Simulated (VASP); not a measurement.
# YIn (P4/mmm) in VASP: further runs

YIn is run at these levels: PBEsol; tasks: single point.

Everything below comes from runs of VASP 6.6.1. Logs are shortened: lines on timing, memory, paths and dates and some standing lists are left out, and cuts for length are marked.

## (1) The cell of the first run

The structure is tetragonal, space group P4/mmm (No. 123). Conventional cell: a = 3.334 Å, b = 3.334 Å, c = 4.737 Å, α = 90.00°, β = 90.00°, γ = 90.00°. Y (site symmetry 4/mmm) has 4 Y at 3.33 Å and 8 In at 3.34 Å within 4.4 Å. In (site symmetry 4/mmm) has 4 In at 3.33 Å and 8 Y at 3.34 Å within 4.4 Å.

## (2) Single point, PBEsol

INCAR reads:

```
SYSTEM = YIn
PREC = Accurate
ENCUT = 520
EDIFF = 1E-6
ISMEAR = 0
SIGMA = 0.15
LREAL = .FALSE.
LASPH = .TRUE.
NELM = 80
ALGO = Fast
ISIF = 2
LWAVE = .FALSE.
LCHARG = .FALSE.
GGA = PS
NBANDS = 19
```

KPOINTS reads:

```
regular mesh
0
G
  16 16 12
  0 0 0
```

POSCAR reads:

```
YIn
1.0
    3.3335589778      0.0000000000      0.0000000000
    0.0000000000      3.3335589778      0.0000000000
    0.0000000000      0.0000000000      4.7371310692
Y In
1 1
Direct
    0.0000000000      0.0000000000      0.0000000000
    0.5000000000      0.5000000000      0.5000000000
```

Potentials or basis: VASP PAW PBE potentials, release 64 (Y_sv, In_d).

Command:

```bash
> cat potpaw_PBE.64/Y_sv/POTCAR potpaw_PBE.64/In_d/POTCAR > POTCAR
> mpirun -np 1 vasp_std > vasp.out
```

OUTCAR:

```text
SYSTEM = YIn
   PREC = Accurate
   ENCUT = 520
   EDIFF = 1E-6
   ISMEAR = 0
   LREAL = .FALSE.
   LASPH = .TRUE.
   NELM = 80
   ISIF = 2
   GGA = PS

 ion  position               nearest neighbor table
   1  0.000  0.000  0.000-   2 3.34   2 3.34   2 3.34   2 3.34   2 3.34   2 3.34   2 3.34   2 3.34

   2  0.500  0.500  0.500-   1 3.34   1 3.34   1 3.34   1 3.34   1 3.34   1 3.34   1 3.34   1 3.34

  LATTYP: Found a simple tetragonal cell.
 ALAT       =     3.3335589778
 C/A-ratio  =     1.4210431256

  Lattice vectors:

 A1 = (   3.3335589778,   0.0000000000,   0.0000000000)
 A2 = (   0.0000000000,   3.3335589778,   0.0000000000)
 A3 = (   0.0000000000,   0.0000000000,   4.7371310692)

Analysis of symmetry for initial positions (statically):
=====================================================================
 Subroutine PRICEL returns:
 Original cell was already a primitive cell.

 Routine SETGRP: Setting up the symmetry group for a
 simple tetragonal supercell.

 Subroutine GETGRP returns: Found 16 space group operations
 (whereof 16 operations were pure point group operations)
 out of a pool of 16 trial point group operations.

The static configuration has the point symmetry D_4h.

Analysis of symmetry for dynamics (positions and initial velocities):
=====================================================================
 Subroutine PRICEL returns:
 Original cell was already a primitive cell.

 Routine SETGRP: Setting up the symmetry group for a
 simple tetragonal supercell.

 Subroutine GETGRP returns: Found 16 space group operations
 (whereof 16 operations were pure point group operations)
 out of a pool of 16 trial point group operations.

The dynamic configuration has the point symmetry D_4h.

 Subroutine INISYM returns: Found 16 space group operations
 (whereof 16 operations are pure point group operations),
 and found     1 'primitive' translations

----------------------------------------------------------------------------------------

                                     Primitive cell

  volume of cell :      52.6419

  direct lattice vectors                    reciprocal lattice vectors
     3.333558978  0.000000000  0.000000000     0.299979693  0.000000000  0.000000000
     0.000000000  3.333558978  0.000000000     0.000000000  0.299979693  0.000000000
     0.000000000  0.000000000  4.737131069     0.000000000  0.000000000  0.211098233

  length of vectors
     3.333558978  3.333558978  4.737131069     0.299979693  0.299979693  0.211098233

  position of ions in fractional coordinates (direct lattice)
     0.000000000  0.000000000  0.000000000
     0.500000000  0.500000000  0.500000000

  ion indices of the primitive-cell ions
   primitive index   ion index
                 1           1
                 2           2

----------------------------------------------------------------------------------------

 KPOINTS: regular mesh

Automatic generation of k-mesh.
 Grid dimensions read from file:
 generate k-points for:   16   16   12

 Generating k-lattice:

  Cartesian coordinates                     Fractional coordinates (reciprocal lattice)
     0.018748731  0.000000000  0.000000000     0.062500000  0.000000000  0.000000000
     0.000000000  0.018748731  0.000000000     0.000000000  0.062500000  0.000000000
     0.000000000  0.000000000  0.017591519     0.000000000  0.000000000  0.083333333

  Length of vectors
     0.018748731  0.018748731  0.017591519

  Shift w.r.t. Gamma in fractional coordinates (k-lattice)
     0.000000000  0.000000000  0.000000000

 Subroutine IBZKPT returns following result:
 ===========================================

 Found    315 irreducible k-points:

 Following reciprocal coordinates:
            Coordinates               Weight
  0.000000  0.000000  0.000000      1.000000
  0.062500  0.000000  0.000000      4.000000
  0.125000  0.000000  0.000000      4.000000
  0.187500  0.000000  0.000000      4.000000
  0.250000  0.000000  0.000000      4.000000
  0.312500  0.000000  0.000000      4.000000
[... 16 lines left out ...]
  0.437500  0.125000  0.000000      8.000000
  0.500000  0.125000  0.000000      4.000000
 [... further k-points ...]
   k-points           NKPTS =    315   k-points in BZ     NKDIM =    315   number of bands    NBANDS=     19
   number of dos      NEDOS =    301   number of ions     NIONS =      2
   total plane-waves  NPLWV =  28224
   dimension x,y,z NGX =    28 NGY =   28 NGZ =   36
   dimension x,y,z NGXF=    56 NGYF=   56 NGZF=   72
   ions per type =               1   1
   NGX,Y,Z   is equivalent  to a cutoff of  13.96, 13.96, 12.63 a.u.
   NGXF,Y,Z  is equivalent  to a cutoff of  27.93, 27.93, 25.27 a.u.
 SYSTEM =  YIn
   PREC   = accura    normal or accurate (medium, high low for compatibility)
   ISTART =      0    job   : 0-new  1-cont  2-samecut
   ICHARG =      2    charge: 1-file 2-atom 10-const
   ISPIN  =      1    spin polarized calculation?
[... 44 lines left out ...]

 number of electron      24.0000009 magnetization

 Free energy of the ion-electron system (eV)
  ---------------------------------------------------
  ext. energy  EPLUGINS =         0.00000000
  ---------------------------------------------------
  free energy    TOTEN  =       -10.84117876 eV

  energy without entropy =      -10.81726174  energy(sigma->0) =      -10.82922025

 E-fermi :   5.7506     XC(G=0): -10.4210

 val. band max:        5.7469408793   @ k =   0.3750   0.0000   0.0833
 cond. band min:       5.7557100641   @ k =   0.1250   0.1250   0.1667
 fundamental gap:      0.0087691848
 Fermi energy:         5.7505888617

 k-point     1 :       0.0000    0.0000    0.0000
  band No.  band energies     occupation
      1     -36.9816      2.00000
      2     -17.0429      2.00000
      3     -16.7141      2.00000
      4     -16.7141      2.00000
      5      -8.5854      2.00000
      6      -8.3997      2.00000
[... 11 lines left out ...]
     18      11.3738      0.00000
     19      11.7834      0.00000

 k-point     2 :       0.0625    0.0000    0.0000
  band No.  band energies     occupation
      1     -36.9796      2.00000
      2     -17.0403      2.00000
      3     -16.7384      2.00000
      4     -16.7121      2.00000
      5      -8.5770      2.00000
      6      -8.3950      2.00000
[... 11 lines left out ...]
     18      11.6709      0.00000
     19      12.1967      0.00000

 k-point     3 :       0.1250    0.0000    0.0000
  band No.  band energies     occupation
      1     -36.9738      2.00000
      2     -17.0328      2.00000
      3     -16.8069      2.00000
      4     -16.7063      2.00000
      5      -8.5549      2.00000
      6      -8.3800      2.00000
[... 11 lines left out ...]
     18      12.1422      0.00000
     19      12.4665      0.00000

 k-point     4 :       0.1875    0.0000    0.0000
  band No.  band energies     occupation
      1     -36.9651      2.00000
      2     -17.0216      2.00000
      3     -16.9077      2.00000
      4     -16.6977      2.00000
      5      -8.5268      2.00000
      6      -8.3527      2.00000
[... 11 lines left out ...]
     18      12.5698      0.00000
     19      12.6636      0.00000

 k-point     5 :       0.2500    0.0000    0.0000
  band No.  band energies     occupation
      1     -36.9548      2.00000
      2     -17.0242      2.00000
      3     -17.0084      2.00000
      4     -16.6874      2.00000
      5      -8.5013      2.00000
      6      -8.3307      2.00000
[... 11 lines left out ...]
     18      12.5679      0.00000
     19      13.2430      0.00000
[... 334 lines left out ...]
      2     -17.1267      2.00000
      3     -16.9845      2.00000
      4     -16.7656      2.00000
      5      -8.4349      2.00000
      6      -8.3533      2.00000
[... 11 lines left out ...]
     18      11.3911      0.00000
     19      13.5196      0.00000

 k-point    22 :       0.3750    0.1250    0.0000
  band No.  band energies     occupation
      1     -36.9282      2.00000
      2     -17.2205      2.00000
      3     -16.9730      2.00000
      4     -16.7559      2.00000
      5      -8.4225      2.00000
      6      -8.3714      2.00000
[... 11 lines left out ...]
     18      11.8059      0.00000
     19      13.4240      0.00000

 k-point    23 :       0.4375    0.1250    0.0000
  band No.  band energies     occupation
      1     -36.9224      2.00000
      2     -17.2824      2.00000
      3     -16.9654      2.00000
      4     -16.7495      2.00000
      5      -8.4158      2.00000
      6      -8.3834      2.00000
[... 11 lines left out ...]
     18      12.2556      0.00000
     19      13.5433      0.00000

 k-point    24 :       0.5000    0.1250    0.0000
  band No.  band energies     occupation
      1     -36.9203      2.00000
      2     -17.3039      2.00000
      3     -16.9627      2.00000
      4     -16.7472      2.00000
      5      -8.4136      2.00000
      6      -8.3877      2.00000
[... 11 lines left out ...]
     18      12.5493      0.00000
     19      13.6073      0.00000

 [... further k-points ...]

------------------------ aborting loop because EDIFF is reached ----------------------------------------

  FORCE on cell =-STRESS in cart. coord.  units (eV):
  Direction    XX          YY          ZZ          XY          YZ          ZX
  --------------------------------------------------------------------------------------
  -------------------------------------------------------------------------------------
  Total       -0.3541694     -0.3541694     -1.9293411      0.0000000     -0.0000000      0.0000000
  in kB      -10.7792831    -10.7792831    -58.7202507      0.0000000     -0.0000000      0.0000000
  external PRESSURE =     -26.7596056 kB  Pullay stress =       0.0000000 kB

 VOLUME and BASIS-vectors are now :
 -----------------------------------------------------------------------------
  energy-cutoff  :      520.00
  volume of cell :       52.64
      direct lattice vectors                 reciprocal lattice vectors
     3.333558978  0.000000000  0.000000000     0.299979693  0.000000000  0.000000000
     0.000000000  3.333558978  0.000000000     0.000000000  0.299979693  0.000000000
     0.000000000  0.000000000  4.737131069     0.000000000  0.000000000  0.211098233

 POSITION                                       TOTAL-FORCE (eV/Angst)
 -----------------------------------------------------------------------------------
      0.00000      0.00000      0.00000         0.000000      0.000000      0.000000
      1.66678      1.66678      2.36857         0.000000      0.000000      0.000000
 -----------------------------------------------------------------------------------
    total drift:                                0.000000      0.000000      0.000000

  FREE ENERGIE OF THE ION-ELECTRON SYSTEM (eV)
  ---------------------------------------------------
  free  energy   TOTEN  =       -10.8411787554 eV

  energy  without entropy=      -10.8172617401  energy(sigma->0) =      -10.82922025
```

Run time: 8.5 min. Hardware: 1 thread of Intel Xeon Platinum 8375C at 2.90GHz (Ice Lake), shared host; peak memory 0.47 GiB.

What came out:

- Free energy: -10.8412 eV
- Pressure: -2.7 GPa
- Band gap on the k mesh: zero (bands 12 and 13 overlap by 2.19 eV)

Levels at points of the mesh, in eV from the Fermi level:
```tsv
k point	band 8	band 9	band 10	band 11	band 12	band 13	band 14	band 15	band 16	band 17
(0.00, 0.00, 0.00)	-14.03	-13.99	-8.04	-1.18	-0.30	-0.23	3.67	3.67	5.07	5.62
(0.50, 0.00, 0.00)	-14.01	-13.93	-4.81	-3.68	-1.40	0.16	2.41	3.99	4.44	5.78
(0.50, 0.50, 0.00)	-13.97	-13.84	-3.56	-0.56	-0.56	0.92	0.98	0.98	2.57	3.61
(0.00, 0.00, 0.50)	-14.02	-13.99	-6.89	-4.37	-0.28	1.38	2.47	2.47	5.05	8.22
(0.50, 0.00, 0.50)	-14.01	-13.93	-5.23	-2.19	-0.78	-0.64	2.64	2.80	3.82	4.14
(0.50, 0.50, 0.50)	-13.94	-13.84	-2.27	-1.98	-1.98	-1.60	3.18	3.91	4.57	4.57
```

Caveat: the PAW data sets were made with another functional, which shifts forces and pressure a little; spin-orbit coupling is left out, which moves the levels of the heavy elements.

## (3) Single point, PBEsol

INCAR reads:

```
SYSTEM = YIn
  PREC = Accurate
  ENCUT = 520
  EDIFF = 1E-6
  ISMEAR = 0
  SIGMA = 0.15
  LREAL = .FALSE.
  LASPH = .TRUE.
  NELM = 100
  ALGO = Fast
  ISIF = 2
  LWAVE = .FALSE.
  LCHARG = .FALSE.
  GGA = PS
  NBANDS = 19
```

KPOINTS is that of step 2.

POSCAR reads:

```
YIn
1.0
    3.6422740197      0.0000000000      0.0000000000
    0.0000000000      3.6422740197      0.0000000000
    0.0000000000      0.0000000000      3.9681351506
Y In
1 1
Direct
    0.0000000000      0.0000000000      0.0000000000
    0.5000000000      0.5000000000      0.5000000000
```

Potentials or basis: VASP PAW PBE potentials, release 64 (Y_sv, In_d).

Command:

```bash
> cat potpaw_PBE.64/Y_sv/POTCAR potpaw_PBE.64/In_d/POTCAR > POTCAR
> mpirun -np 1 vasp_std > vasp.out
```

Run time: 6.8 min. Hardware: 1 thread of Intel Xeon Platinum 8375C at 2.90GHz (Ice Lake), shared host; peak memory 0.46 GiB.

Results (log left out):

```yaml
Free_energy: -10.9102 eV
Pressure: -2.1 GPa
Band_gap_on_the_k_mesh: zero (bands 12 and 13 overlap by 2.75 eV)
```

Stress tensor (GPa, compression positive):
```
-2.14  0.00  0.00
 0.00 -2.14  0.00
 0.00  0.00 -2.00
```

Levels at points of the mesh, in eV from the Fermi level:
```csv
k point,band 9,band 10,band 11,band 12,band 13,band 14,band 15,band 16
"(0.00, 0.00, 0.00)",-14.21,-8.07,-0.39,-0.28,2.01,3.40,3.40,3.57
"(0.50, 0.00, 0.00)",-14.16,-5.50,-4.05,-0.03,0.19,1.10,3.49,5.09
"(0.50, 0.50, 0.00)",-14.09,-4.86,-1.26,-1.26,-0.11,1.77,1.77,4.34
"(0.00, 0.00, 0.50)",-14.21,-6.07,-4.20,-0.01,1.01,1.01,3.72,3.86
"(0.50, 0.00, 0.50)",-14.11,-5.36,-1.72,-1.30,-0.49,2.29,2.58,4.27
"(0.50, 0.50, 0.50)",-14.09,-2.47,-2.47,-2.47,-2.46,3.68,3.90,3.90
```

Caveat: the PAW data sets were made with another functional, which shifts forces and pressure a little; spin-orbit coupling is left out, which moves the levels of the heavy elements.

## (4) Single point, PBEsol

INCAR reads:

```
PREC = Accurate
ENCUT = 520
EDIFF = 1E-6
ISMEAR = 0
SIGMA = 0.15
LREAL = False
LASPH = True
NELM = 60
ALGO = Fast
ISIF = 2
LWAVE = False
LCHARG = True
GGA = PS
LELF = True
LVHAR = True
NBANDS = 19
```

KPOINTS reads:

```
Automatic mesh
0
Gamma
  16 16 12
```

POSCAR reads:

```
YIn
1.0
    3.4316606128      0.0000000000      0.0000000000
    0.0000000000      3.4316606128      0.0000000000
    0.0000000000      0.0000000000      4.4701595797
Y In
1 1
Direct
    0.0000000000      0.0000000000      0.0000000000
    0.5000000000      0.5000000000      0.5000000000
```

Command:

```bash
> cat potpaw_PBE.64/Y_sv/POTCAR potpaw_PBE.64/In_d/POTCAR > POTCAR
> mpirun -np 1 vasp_std > vasp.out
```

Run time: 11 min. Hardware: 1 thread of Intel Xeon Platinum 8375C at 2.90GHz (Ice Lake), shared host; peak memory 0.46 GiB.

It converged, with:

* Free energy: -10.9050 eV
* Pressure: -2.4 GPa
* Band gap on the k mesh: zero (bands 12 and 13 overlap by 2.36 eV)

Stress tensor (GPa, compression positive):
```
-1.77  0.00  0.00
 0.00 -1.77  0.00
 0.00  0.00 -3.58
```

Levels at points of the mesh, in eV from the Fermi level:
```csv
k point,band 10,band 11,band 12,band 13,band 14,band 15
"(0.00, 0.00, 0.00)",-8.00,-0.83,-0.24,0.43,3.52,3.52
"(0.50, 0.00, 0.00)",-5.00,-3.78,-1.04,0.23,2.04,3.75
"(0.50, 0.50, 0.00)",-3.95,-0.77,-0.77,0.60,1.19,1.19
"(0.00, 0.00, 0.50)",-6.62,-4.29,-0.17,1.97,1.97,2.10
"(0.50, 0.00, 0.50)",-5.30,-2.04,-0.93,-0.59,2.64,3.10
"(0.50, 0.50, 0.50)",-2.30,-2.16,-2.16,-1.94,3.50,3.81
```

Caveat: the PAW data sets were made with another functional, which shifts forces and pressure a little; spin-orbit coupling is left out, which moves the levels of the heavy elements.

## (5) Single point, PBEsol

INCAR reads:

```
SYSTEM = YIn
PREC = Accurate
ENCUT = 520
EDIFF = 1E-6
ISMEAR = 0
SIGMA = 0.15
LREAL = .FALSE.
LASPH = .TRUE.
NELM = 60
ALGO = Fast
ISIF = 2
LWAVE = .FALSE.
LCHARG = .FALSE.
GGA = PS
NBANDS = 19
```

KPOINTS reads:

```
regular mesh
0
G
  16 16 12
  0 0 0
```

POSCAR reads:

```
YIn
1.0
    3.5909675515      0.0000000000      0.0000000000
    0.0000000000      3.5909675515      0.0000000000
    0.0000000000      0.0000000000      4.0823358027
Y In
1 1
Direct
    0.0000000000      0.0000000000      0.0000000000
    0.5000000000      0.5000000000      0.5000000000
```

Command:

```bash
> cat potpaw_PBE.64/Y_sv/POTCAR potpaw_PBE.64/In_d/POTCAR > POTCAR
> mpirun -np 1 vasp_std > vasp.out
```

It took 8.9 min on 1 thread of Intel Xeon Platinum 8375C at 2.90GHz (Ice Lake), shared host; peak memory 0.46 GiB.

The run converged. Its results:

* Free energy: -10.9137 eV
* Pressure: -2.1 GPa
* Band gap on the k mesh: zero (bands 12 and 13 overlap by 2.66 eV)

Stress tensor (GPa, compression positive):
```
-2.28  0.00  0.00
 0.00 -2.28  0.00
 0.00  0.00 -1.77
```

Levels at points of the mesh, in eV from the Fermi level:
| k point | band 10 | band 11 | band 12 | band 13 | band 14 | band 15 |
| --- | --- | --- | --- | --- | --- | --- |
| (0.00, 0.00, 0.00) | -8.04 | -0.45 | -0.24 | 1.60 | 3.41 | 3.41 |
| (0.50, 0.00, 0.00) | -5.37 | -3.98 | -0.31 | 0.23 | 1.34 | 3.52 |
| (0.50, 0.50, 0.00) | -4.63 | -1.14 | -1.14 | 0.07 | 1.61 | 1.61 |
| (0.00, 0.00, 0.50) | -6.21 | -4.21 | -0.04 | 1.23 | 1.23 | 3.32 |
| (0.50, 0.00, 0.50) | -5.36 | -1.80 | -1.20 | -0.51 | 2.38 | 2.79 |
| (0.50, 0.50, 0.50) | -2.41 | -2.41 | -2.41 | -2.37 | 3.69 | 4.00 |

Caveat: the PAW data sets were made with another functional, which shifts forces and pressure a little; spin-orbit coupling is left out, which moves the levels of the heavy elements.

## (6) Overview

```csv
cell,gap on the mesh (eV),pressure (GPa)
"a = 3.334, b = 3.334, c = 4.737 Å, 2 atoms",none,-2.7
"a = 3.642, b = 3.642, c = 3.968 Å, 2 atoms",none,-2.1
"a = 3.432, b = 3.432, c = 4.470 Å, 2 atoms",none,-2.4
"a = 3.591, b = 3.591, c = 4.082 Å, 2 atoms",none,-2.1
```

Alike in all rows: task single point; level PBEsol; potentials or basis VASP PAW PBE potentials, release 64 (Y_sv, In_d); no spin polarisation; k mesh 16 × 16 × 12; cutoff (eV) 520; smearing gaussian 0.15 eV.

Caveats: the PAW data sets were made with another functional, which shifts forces and pressure a little; spin-orbit coupling is left out, which moves the levels of the heavy elements.

Total energies depend on the potentials used, so only differences within one code and one set of settings carry meaning.
